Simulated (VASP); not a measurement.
A run of VASP 6.6.1 is set up as follows.

INCAR

```
SYSTEM = ScCd
PREC = Accurate
ENCUT = 900
EDIFF = 1E-8
ISMEAR = -1
SIGMA = 0.05
LREAL = .False.
LASPH = .True.
NELM = 100
ALGO = Normal
ISIF = 2
LWAVE = .False.
LCHARG = .False.
GGA = PE
ADDGRID = .False.
```

Contents of KPOINTS:

```
regular mesh
0
Gamma
  18 18 18
  0 0 0
```

POSCAR

```
ScCd
1.0
    3.5262555900      0.0000000000      0.0000000000
    0.0000000000      3.5262555900      0.0000000000
    0.0000000000      0.0000000000      3.5262555900
Cd Sc
1 1
Direct
   -0.0136250000      0.0266140000      0.0125270000
    0.5202650000      0.5054030000      0.5294040000
```

Potentials or basis: VASP PAW PBE potentials, release 64 (Cd, Sc_sv).

The run is started by

```sh
$ cat potpaw_PBE.64/Cd/POTCAR potpaw_PBE.64/Sc_sv/POTCAR > POTCAR
$ mpirun -np 1 vasp_std > vasp.out
```

(1) What does it give for the pressure?

(2) Predict the largest force.

Answers

(1) 1.6 GPa.

(2) 0.554 eV/Å.

Cost: the PBE single point behind this (2 atoms in its input) took 36 min on one MPI rank of Intel Xeon 6975P-C (Granite Rapids). The host was shared with other jobs.
